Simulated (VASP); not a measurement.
**Lattice of LiH across functionals and dispersion corrections**

Aim: relax LiH at several levels and hold each cell against experiment. The levels: PBE, LDA, r2SCAN and PBE + D3(BJ). LASPH is on for some levels and off for others; the table marks which. The start is a cell from a database of measured crystal structures.

Calculated with VASP 6.6.1; PBE; plane waves and PAW (Li_sv, H), in the first sound run; inputs show where later runs differ.

The database entry behind the starting cell differs from later determinations by our own check (the deuteride, about 0.2 % short), so it need not match the best structure at ambient conditions.

### 1. The starting structure

Before any relaxation, the start is as follows. The structure is cubic, space group Fm-3m (No. 225). The conventional cell has a = 4.074 Å, b = 4.074 Å, c = 4.074 Å, α = 90.00°, β = 90.00°, γ = 90.00°. Nearest to Li lie 6 H at 2.04 Å. Nearest to H lie 6 Li at 2.04 Å. Farther neighbours are not listed.

Coordinates:

```xyz
2
Lattice="0.0000 2.0368 2.0368 2.0368 0.0000 2.0368 2.0368 2.0368 0.0000" Properties=species:S:1:pos:R:3 pbc="T T T"
Li    0.0000    0.0000    0.0000
H     2.0368    2.0368    2.0368
```

### 2. Relaxation with PBE

The start need not lie at this functional's minimum. ISIF = 3 frees volume, shape and positions, and EDIFFG sets the threshold on forces and stress at which the search stops. PBE, the usual starting point, adds the gradient of the density.

File INCAR:

```
SYSTEM = LiH
PREC = Accurate
ENCUT = 700
EDIFF = 1E-06
NELM = 100
ISMEAR = -1
SIGMA = 0.05
LREAL = .FALSE.
ALGO = Normal
GGA = PE
NBANDS = 8
LORBIT = 11
LWAVE = .FALSE.
LCHARG = .FALSE.
KPAR = 2
IBRION = 2
NSW = 60
ISIF = 3
EDIFFG = -0.01
```

File POSCAR:

```
LiH
1.0
    0.0000000000      2.0367500000      2.0367500000
    2.0367500000      0.0000000000      2.0367500000
    2.0367500000      2.0367500000      0.0000000000
Li H
1 1
Direct
    0.0000000000      0.0000000000      0.0000000000
    0.5000000000      0.5000000000      0.5000000000
```

File KPOINTS:

```
Automatic mesh
0
Gamma
8 8 8
0 0 0
```

The projector-augmented-wave data sets are Li_sv and H (PBE family, release 64).

Run with:

```bash
$ mpirun -np 2 vasp_std
```

The program printed:

```text
[banner, memory and clock lines left out]
running    2 mpi-ranks, on    1 nodes
 distrk:  each k-point on    1 cores,    2 groups
 distr:  one band on    1 cores,    1 groups

 POSCAR found type information on POSCAR LiH
 POSCAR found :  2 types and       2 ions
 LDA part: xc-table for (Slater+PW92), standard interpolation
 POSCAR, INCAR and KPOINTS ok, starting setup
 FFT: planning ... GRIDC
 FFT: planning ... GRID_SOFT
 FFT: planning ... GRID
 WAVECAR not read
 entering main loop
       N       E                     dE             d eps       ncg     rms          rms(c)
DAV:   1    -0.185099923768E+01   -0.18510E+01   -0.17097E+03   464   0.537E+02
DAV:   2    -0.631410602293E+01   -0.44631E+01   -0.44631E+01   672   0.526E+01
DAV:   3    -0.636280213246E+01   -0.48696E-01   -0.48696E-01   568   0.577E+00
DAV:   4    -0.636303583228E+01   -0.23370E-03   -0.23370E-03   736   0.342E-01
DAV:   5    -0.636303593399E+01   -0.10171E-06   -0.10171E-06   584   0.692E-03    0.286E+00
DAV:   6    -0.618037682523E+01    0.18266E+00   -0.16135E-01   512   0.136E+00    0.142E+00
DAV:   7    -0.612053313014E+01    0.59844E-01   -0.20184E-01   528   0.173E+00    0.217E-01
DAV:   8    -0.612242909839E+01   -0.18960E-02   -0.45309E-03   544   0.485E-01    0.391E-02
DAV:   9    -0.612239077803E+01    0.38320E-04   -0.14595E-04   656   0.529E-02    0.788E-03
DAV:  10    -0.612238905945E+01    0.17186E-05   -0.44861E-06   560   0.165E-02    0.221E-03
DAV:  11    -0.612238879255E+01    0.26690E-06   -0.19149E-07   448   0.226E-03
   1 F= -.61223888E+01 E0= -.61223888E+01  d E =-.612239E+01
 curvature:   0.00 expect dE= 0.000E+00 dE for cont linesearch  0.000E+00
 trial: gam= 0.00000 g(F)=  0.304E-63 g(S)=  0.283E-02 ort = 0.000E+00 (trialstep = 0.100E+01)
 search vector abs. value=  0.283E-02
 bond charge predicted
       N       E                     dE             d eps       ncg     rms          rms(c)
DAV:   1    -0.612545875580E+01   -0.30697E-02   -0.18173E-02   544   0.991E-01    0.271E-01
DAV:   2    -0.612508401265E+01    0.37474E-03   -0.49103E-04   520   0.198E-01    0.161E-01
DAV:   3    -0.612486770734E+01    0.21631E-03   -0.35040E-04   768   0.934E-02    0.123E-02
DAV:   4    -0.612486524464E+01    0.24627E-05   -0.34679E-06   496   0.197E-02    0.335E-03
DAV:   5    -0.612486572139E+01   -0.47675E-06   -0.18759E-06   488   0.911E-03
   2 F= -.61248657E+01 E0= -.61248657E+01  d E =-.247693E-02
 trial-energy change:   -0.002477  1 .order   -0.002473   -0.002831   -0.002115
 step:   3.9523(harm=  3.9523)  dis= 0.00000  next Energy=    -6.127984 (dE=-0.560E-02)
 bond charge predicted
       N       E                     dE             d eps       ncg     rms          rms(c)
DAV:   1    -0.613317906314E+01   -0.83138E-02   -0.16625E-01   544   0.307E+00    0.813E-01
DAV:   2    -0.612980114409E+01    0.33779E-02   -0.46303E-03   504   0.631E-01    0.483E-01
DAV:   3    -0.612793921371E+01    0.18619E-02   -0.31354E-03   752   0.285E-01    0.372E-02
DAV:   4    -0.612792370545E+01    0.15508E-04   -0.35015E-05   520   0.625E-02    0.842E-03
DAV:   5    -0.612792412769E+01   -0.42224E-06   -0.16173E-05   664   0.273E-02    0.246E-03
DAV:   6    -0.612792367768E+01    0.45001E-06   -0.41112E-07   272   0.617E-03
   3 F= -.61279237E+01 E0= -.61279237E+01  d E =-.553489E-02
 curvature:  -1.98 expect dE=-0.610E-05 dE for cont linesearch -0.610E-05
 trial: gam= 0.00000 g(F)=  0.566E-62 g(S)=  0.309E-05 ort =-0.935E-04 (trialstep = 0.159E+01)
 search vector abs. value=  0.309E-05
 reached required accuracy - stopping structural energy minimisation
```

The job ended after 7.2 s (2 MPI ranks of AMD EPYC 9R14 (Zen 4), shared host; peak memory 0.23 GiB; 13 s of CPU time).

Lines that name or quote the potential files are left out of all logs, and their timing lines are given in words.

Parts of OUTCAR (step 2):

```text
ion  position               nearest neighbor table
   1  0.000  0.000  0.000-
   2  0.500  0.500  0.500-

  LATTYP: Found a face centered cubic cell.
 ALAT       =     4.0735000000

 Subroutine GETGRP returns: Found 48 space group operations
 (whereof 48 operations were pure point group operations)

The static configuration has the point symmetry O_h .

 Found     29 irreducible k-points:

   k-points           NKPTS =     29   k-points in BZ     NKDIM =     29   number of bands    NBANDS=      8

   dimension x,y,z NGX =    28 NGY =   28 NGZ =   28
   dimension x,y,z NGXF=    56 NGYF=   56 NGZF=   56

   ENCUT  =  700.0 eV  51.45 Ry    7.17 a.u.   6.21  6.21  6.21*2*pi/ulx,y,z

   NELECT =       4.0000    total number of electrons

 k-points in reciprocal lattice and weights: Automatic mesh
   0.00000000  0.00000000  0.00000000       0.002
   0.12500000  0.00000000  0.00000000       0.016
   0.25000000  0.00000000  0.00000000       0.016
   0.37500000  0.00000000  0.00000000       0.016
   0.50000000  0.00000000  0.00000000       0.008
   0.12500000  0.12500000  0.00000000       0.012
   0.25000000  0.12500000  0.00000000       0.047
   0.37500000  0.12500000  0.00000000       0.047
   0.50000000  0.12500000  0.00000000       0.047
[...]
-0.37500000  0.50000000  0.12500000       0.023
  -0.25000000  0.50000000  0.25000000       0.012

 average (electrostatic) potential at core
       1 -63.1838       2 -33.9387

 E-fermi :   1.3003

 k-point     1 :       0.0000    0.0000    0.0000
  band No.  band energies     occupation
      1     -44.1432      2.00000
      2      -5.3439      2.00000
      3      16.3251      0.00000
      4      18.1130      0.00000
      5      18.1130      0.00000
      6      18.1130      0.00000
      7      22.8449      0.00000
    ...

 k-point     2 :       0.1250    0.0000    0.0000
  band No.  band energies     occupation
      1     -44.1362      2.00000
      2      -5.0670      2.00000
      3      14.0754      0.00000
      4      16.7851      0.00000
      5      17.5565      0.00000
      6      17.5565      0.00000
      7      22.3870      0.00000
    ...

 k-point     3 :       0.2500    0.0000    0.0000
  band No.  band energies     occupation
      1     -44.1193      2.00000
      2      -4.2741      2.00000
      3       9.8988      0.00000
      4      15.2825      0.00000
      5      16.8557      0.00000
      6      16.8557      0.00000
      7      22.3991      0.00000
    ...

  Total        0.0065314      0.0065314      0.0065314      0.0000000      0.0000000     -0.0000000
  in kB        0.6556560      0.6556560      0.6556560      0.0000000      0.0000000     -0.0000000
  external PRESSURE =       0.6556560 kB  Pullay stress =       0.0000000 kB

  energy-cutoff  :      700.00
  volume of cell :       15.96
      direct lattice vectors                 reciprocal lattice vectors
     0.000000000  1.998341032  1.998341032    -0.250207543  0.250207543  0.250207543
     1.998341032  0.000000000  1.998341032     0.250207543 -0.250207543  0.250207543
     1.998341032  1.998341032  0.000000000     0.250207543  0.250207543 -0.250207543

 POSITION                                       TOTAL-FORCE (eV/Angst)
 -----------------------------------------------------------------------------------
      0.00000      0.00000      0.00000         0.000000     -0.000000      0.000000
      1.99834      1.99834      1.99834        -0.000000      0.000000     -0.000000
 -----------------------------------------------------------------------------------
    total drift:                                0.000000      0.000000      0.000000

  FREE ENERGIE OF THE ION-ELECTRON SYSTEM (eV)
  ---------------------------------------------------
  free  energy   TOTEN  =        -6.1279236777 eV

  energy  without entropy=       -6.1279236777  energy(sigma->0) =       -6.12792368

 reached required accuracy - stopping structural energy minimisation

 total charge
# of ion       s       p       d       tot
------------------------------------------
    1        2.022   0.060   0.000   2.082
    2        0.545   0.002   0.000   0.547
--------------------------------------------------
tot          2.567   0.062   0.000   2.629

[... 3 further parts left out ...]
```

The gap is read on the k-mesh alone, so it is an upper bound where the band edges lie off the mesh. The run keeps the 48 symmetry operations of its start, so it cannot find a distortion of lower symmetry.

Relaxation path:

```tsv
step	energy less that of the first step (eV)	largest force (eV/Å)	pressure (GPa)	volume (Å³)
1	0.0000	0.0000	-1.88	16.90
2	-0.0025	0.0000	-1.42	16.66
3	-0.0055	0.0000	0.07	15.96
```

```tsv
conventional cell, symmetrised	before	after	change
a (Å)	4.074	3.997	-1.9 %
b (Å)	4.074	3.997	-1.9 %
c (Å)	4.074	3.997	-1.9 %
volume (Å³/atom)	8.45	7.98	-5.6 %
```

The relaxed structure:

```
Li H
1.0
     0.00000    1.99834    1.99834
     1.99834    0.00000    1.99834
     1.99834    1.99834    0.00000
Li H
1 1
Direct
  0.00000 0.00000 0.00000
  0.50000 0.50000 0.50000
```

Numbers from this step:

```yaml
electrons: 4
bands: 8
irreducible_k_points: 29
symmetry_operations: 48
free_energy_toten: -6.128 eV
fermi_energy: 1.300 eV
pressure: 0.06557 GPa
metallic: no
valence_top_at_k: 0.5, 0.5, 0
conduction_bottom_at_k: 0.5, 0.5, 0
least_direct_gap_at_k: 0.5, 0.5, 0
scf_cycles_over_all_ionic_steps: 22
gap_on_the_k_mesh: 2.975 eV
least_direct_gap_on_the_k_mesh: 2.975 eV
```

It ends with forces that vanish by symmetry and a pressure of 0.07 GPa. The volume lies -5.6 % from that of the database's start, which holds the thermal and zero-point expansion of its experiment. The conventional cell has a = 3.997 Å. Against its usual tendency, PBE gives a cell smaller than the listed one.

### 3. Relaxation with LDA

This step: LDA; plane waves and PAW (Li_sv, H) (VASP 6.6.1).

LDA, the lowest rung, knows the local density alone.

Edit INCAR of step 2 so:

```diff
@@ -9,3 +9,3 @@
 ALGO = Normal
-GGA = PE
+GGA = CA
 NBANDS = 8
```

POSCAR is that of step 2.

KPOINTS is that of step 2.

Run with:

```bash
$ mpirun -np 2 vasp_std
```

The program printed:

```text
[banner, memory and clock lines left out]
running    2 mpi-ranks, on    1 nodes
 distrk:  each k-point on    1 cores,    2 groups
 distr:  one band on    1 cores,    1 groups

 POSCAR found type information on POSCAR LiH
 POSCAR found :  2 types and       2 ions
|                                                                             |
|               ----> ADVICE to this user running VASP <----                  |
|                                                                             |
|     You enforced a specific xc type in the INCAR file but a different       |
|     [... a line on the potential file left out ...]
|     I HOPE YOU KNOW WHAT YOU ARE DOING!                                     |
|                                                                             |

 LDA part: xc-table for (Slater(with rela. corr.)+CA(PZ))
 , standard interpolation
 POSCAR, INCAR and KPOINTS ok, starting setup
 FFT: planning ... GRIDC
 FFT: planning ... GRID_SOFT
 FFT: planning ... GRID
 WAVECAR not read
 entering main loop
       N       E                     dE             d eps       ncg     rms          rms(c)
DAV:   1    -0.225069979258E+01   -0.22507E+01   -0.17012E+03   464   0.536E+02
DAV:   2    -0.645212631865E+01   -0.42014E+01   -0.42014E+01   664   0.503E+01
DAV:   3    -0.649677134008E+01   -0.44645E-01   -0.44645E-01   560   0.543E+00
DAV:   4    -0.649700893759E+01   -0.23760E-03   -0.23760E-03   736   0.343E-01
DAV:   5    -0.649700926246E+01   -0.32487E-06   -0.32487E-06   568   0.844E-03    0.265E+00
DAV:   6    -0.633038352138E+01    0.16663E+00   -0.16254E-01   544   0.133E+00    0.130E+00
DAV:   7    -0.627703939519E+01    0.53344E-01   -0.18047E-01   592   0.157E+00    0.193E-01
DAV:   8    -0.627778437280E+01   -0.74498E-03   -0.35230E-03   528   0.484E-01    0.345E-02
DAV:   9    -0.627774938638E+01    0.34986E-04   -0.14473E-04   664   0.488E-02    0.102E-02
DAV:  10    -0.627774865042E+01    0.73596E-06   -0.33085E-06   600   0.152E-02
   1 F= -.62777487E+01 E0= -.62777487E+01  d E =-.627775E+01
 curvature:   0.00 expect dE= 0.000E+00 dE for cont linesearch  0.000E+00
 trial: gam= 0.00000 g(F)=  0.165E-62 g(S)=  0.135E-01 ort = 0.000E+00 (trialstep = 0.100E+01)
 search vector abs. value=  0.135E-01
 bond charge predicted
       N       E                     dE             d eps       ncg     rms          rms(c)
DAV:   1    -0.629279812622E+01   -0.15049E-01   -0.88199E-02   552   0.213E+00    0.604E-01
DAV:   2    -0.629074891676E+01    0.20492E-02   -0.14390E-03   608   0.355E-01    0.350E-01
DAV:   3    -0.628973533561E+01    0.10136E-02   -0.17110E-03   712   0.207E-01    0.169E-02
DAV:   4    -0.628973259961E+01    0.27360E-05   -0.20818E-05   520   0.503E-02    0.443E-03
DAV:   5    -0.628973278752E+01   -0.18791E-06   -0.53414E-06   560   0.171E-02
   2 F= -.62897328E+01 E0= -.62897328E+01  d E =-.119841E-01
[...]
3 F= -.63041182E+01 E0= -.63041182E+01  d E =-.263696E-01
 curvature:  -1.88 expect dE=-0.820E-03 dE for cont linesearch -0.820E-03
 ZBRENT: extrapolating
 opt :   3.8615  next Energy=    -6.304942 (dE=-0.272E-01)
 bond charge predicted
       N       E                     dE             d eps       ncg     rms          rms(c)
DAV:   1    -0.630639966884E+01   -0.22815E-02   -0.44217E-02   512   0.153E+00    0.419E-01
DAV:   2    -0.630542680313E+01    0.97287E-03   -0.81951E-04   600   0.281E-01    0.243E-01
DAV:   3    -0.630494187887E+01    0.48492E-03   -0.83051E-04   704   0.150E-01    0.125E-02
DAV:   4    -0.630494074495E+01    0.11339E-05   -0.11533E-05   504   0.374E-02    0.448E-03
DAV:   5    -0.630494089724E+01   -0.15229E-06   -0.23587E-06   552   0.133E-02
   4 F= -.63049409E+01 E0= -.63049409E+01  d E =-.271922E-01
 curvature:  -1.89 expect dE=-0.309E-05 dE for cont linesearch -0.309E-05
 trial: gam= 0.00000 g(F)=  0.195E-59 g(S)=  0.164E-05 ort =-0.149E-03 (trialstep = 0.157E+01)
 search vector abs. value=  0.164E-05
 reached required accuracy - stopping structural energy minimisation
```

It took 7.6 s on 2 MPI ranks; peak memory 0.21 GiB.

Parts of OUTCAR (step 3):

```text
The static configuration has the point symmetry O_h .

 Found     29 irreducible k-points:

   NELECT =       4.0000    total number of electrons

 E-fermi :   1.5441

 k-point     1 :       0.0000    0.0000    0.0000
  band No.  band energies     occupation
      1     -42.8280      2.00000
      2      -5.4056      2.00000
      3      17.5638      0.00000
      4      18.4593      0.00000
      5      18.4593      0.00000
      6      18.4593      0.00000
      7      23.6167      0.00000
    ...

 k-point     2 :       0.1250    0.0000    0.0000
  band No.  band energies     occupation
      1     -42.8177      2.00000
      2      -5.1273      2.00000
      3      14.7410      0.00000
      4      17.5974      0.00000
      5      17.9038      0.00000
      6      17.9038      0.00000
      7      23.0740      0.00000
    ...

  Total        0.0047560      0.0047560      0.0047560      0.0000000      0.0000000     -0.0000000
  in kB        0.5101533      0.5101533      0.5101533      0.0000000      0.0000000     -0.0000000
  external PRESSURE =       0.5101533 kB  Pullay stress =       0.0000000 kB

  energy-cutoff  :      700.00
  volume of cell :       14.94
      direct lattice vectors                 reciprocal lattice vectors
     0.000000000  1.954668941  1.954668941    -0.255797792  0.255797792  0.255797792
     1.954668941  0.000000000  1.954668941     0.255797792 -0.255797792  0.255797792
     1.954668941  1.954668941 -0.000000000     0.255797792  0.255797792 -0.255797792

 POSITION                                       TOTAL-FORCE (eV/Angst)
 -----------------------------------------------------------------------------------
      1.95467      3.90934      1.95467        -0.000000      0.000000      0.000000
      1.95467      1.95467      1.95467         0.000000     -0.000000     -0.000000
 -----------------------------------------------------------------------------------
    total drift:                                0.000000      0.000000      0.000000

  FREE ENERGIE OF THE ION-ELECTRON SYSTEM (eV)
  ---------------------------------------------------
  free  energy   TOTEN  =        -6.3049408972 eV

  energy  without entropy=       -6.3049408972  energy(sigma->0) =       -6.30494090

 total charge
# of ion       s       p       d       tot
------------------------------------------
    1        2.027   0.093   0.000   2.120
    2        0.532   0.002   0.000   0.535
--------------------------------------------------
tot          2.559   0.095   0.000   2.654

[... 8 parts as in an earlier step ...]

[... 5 further parts left out ...]
```

The PAW data sets were made with PBE, though LDA sets exist; this is a small mismatch. After so large a change of volume the plane waves of the start cell no longer fit, so the final stress carries a basis-set error.

The steps of the relaxation:

```tsv
step	energy less that of the first step (eV)	largest force (eV/Å)	pressure (GPa)	volume (Å³)
1	0.0000	0.0000	-4.10	16.90
2	-0.0120	0.0000	-3.21	16.37
3	-0.0264	0.0000	-0.81	15.27
4	-0.0272	0.0000	0.05	14.94
```

```tsv
conventional cell, symmetrised	before	after	change
a (Å)	4.074	3.909	-4.0 %
b (Å)	4.074	3.909	-4.0 %
c (Å)	4.074	3.909	-4.0 %
volume (Å³/atom)	8.45	7.47	-11.6 %
```

Final coordinates:

```cif
data_structure
_symmetry_space_group_name_H-M 'P 1'
_symmetry_Int_Tables_number 1
_cell_length_a 2.7643
_cell_length_b 2.7643
_cell_length_c 2.7643
_cell_angle_alpha 60.000
_cell_angle_beta 60.000
_cell_angle_gamma 60.000
_cell_volume 14.94
loop_
_atom_site_label
_atom_site_type_symbol
_atom_site_fract_x
_atom_site_fract_y
_atom_site_fract_z
_atom_site_occupancy
Li1 Li 0.00000 0.00000 0.00000 1
H2 H 0.50000 0.50000 0.50000 1
```

This step gave:

- free energy (TOTEN): -6.305 eV
- Fermi energy: 1.544 eV
- pressure: 0.05102 GPa
- SCF cycles over all ionic steps: 26
- gap on the k-mesh: 2.532 eV
- least direct gap on the k-mesh: 2.532 eV

It ends at 7.468 Å³/atom, -11.6 % from the start, with 0.05 GPa left. The conventional cell has a = 3.909 Å.

(Part 1 of 2 ends here.)

[Lines on the potential files, build, host, timing and source positions are cut from VASP's logs without a mark.]

[Logs are printed without paths, hosts, clocks, repeated set-up lines and the standing remarks that a program may print on its own settings, such as how far it seeks lower states.]

[Hosts, paths, dates, database ids (printed as entryN), source tags and the programs' standing remarks are cut or masked in the printed files.]

[A measured line is paired with the nearest computed mode of its activity, which favours agreement.]

[In band tables of VASP the shares of atoms and orbitals are scaled to a sum of 1 inside the atoms' spheres.]
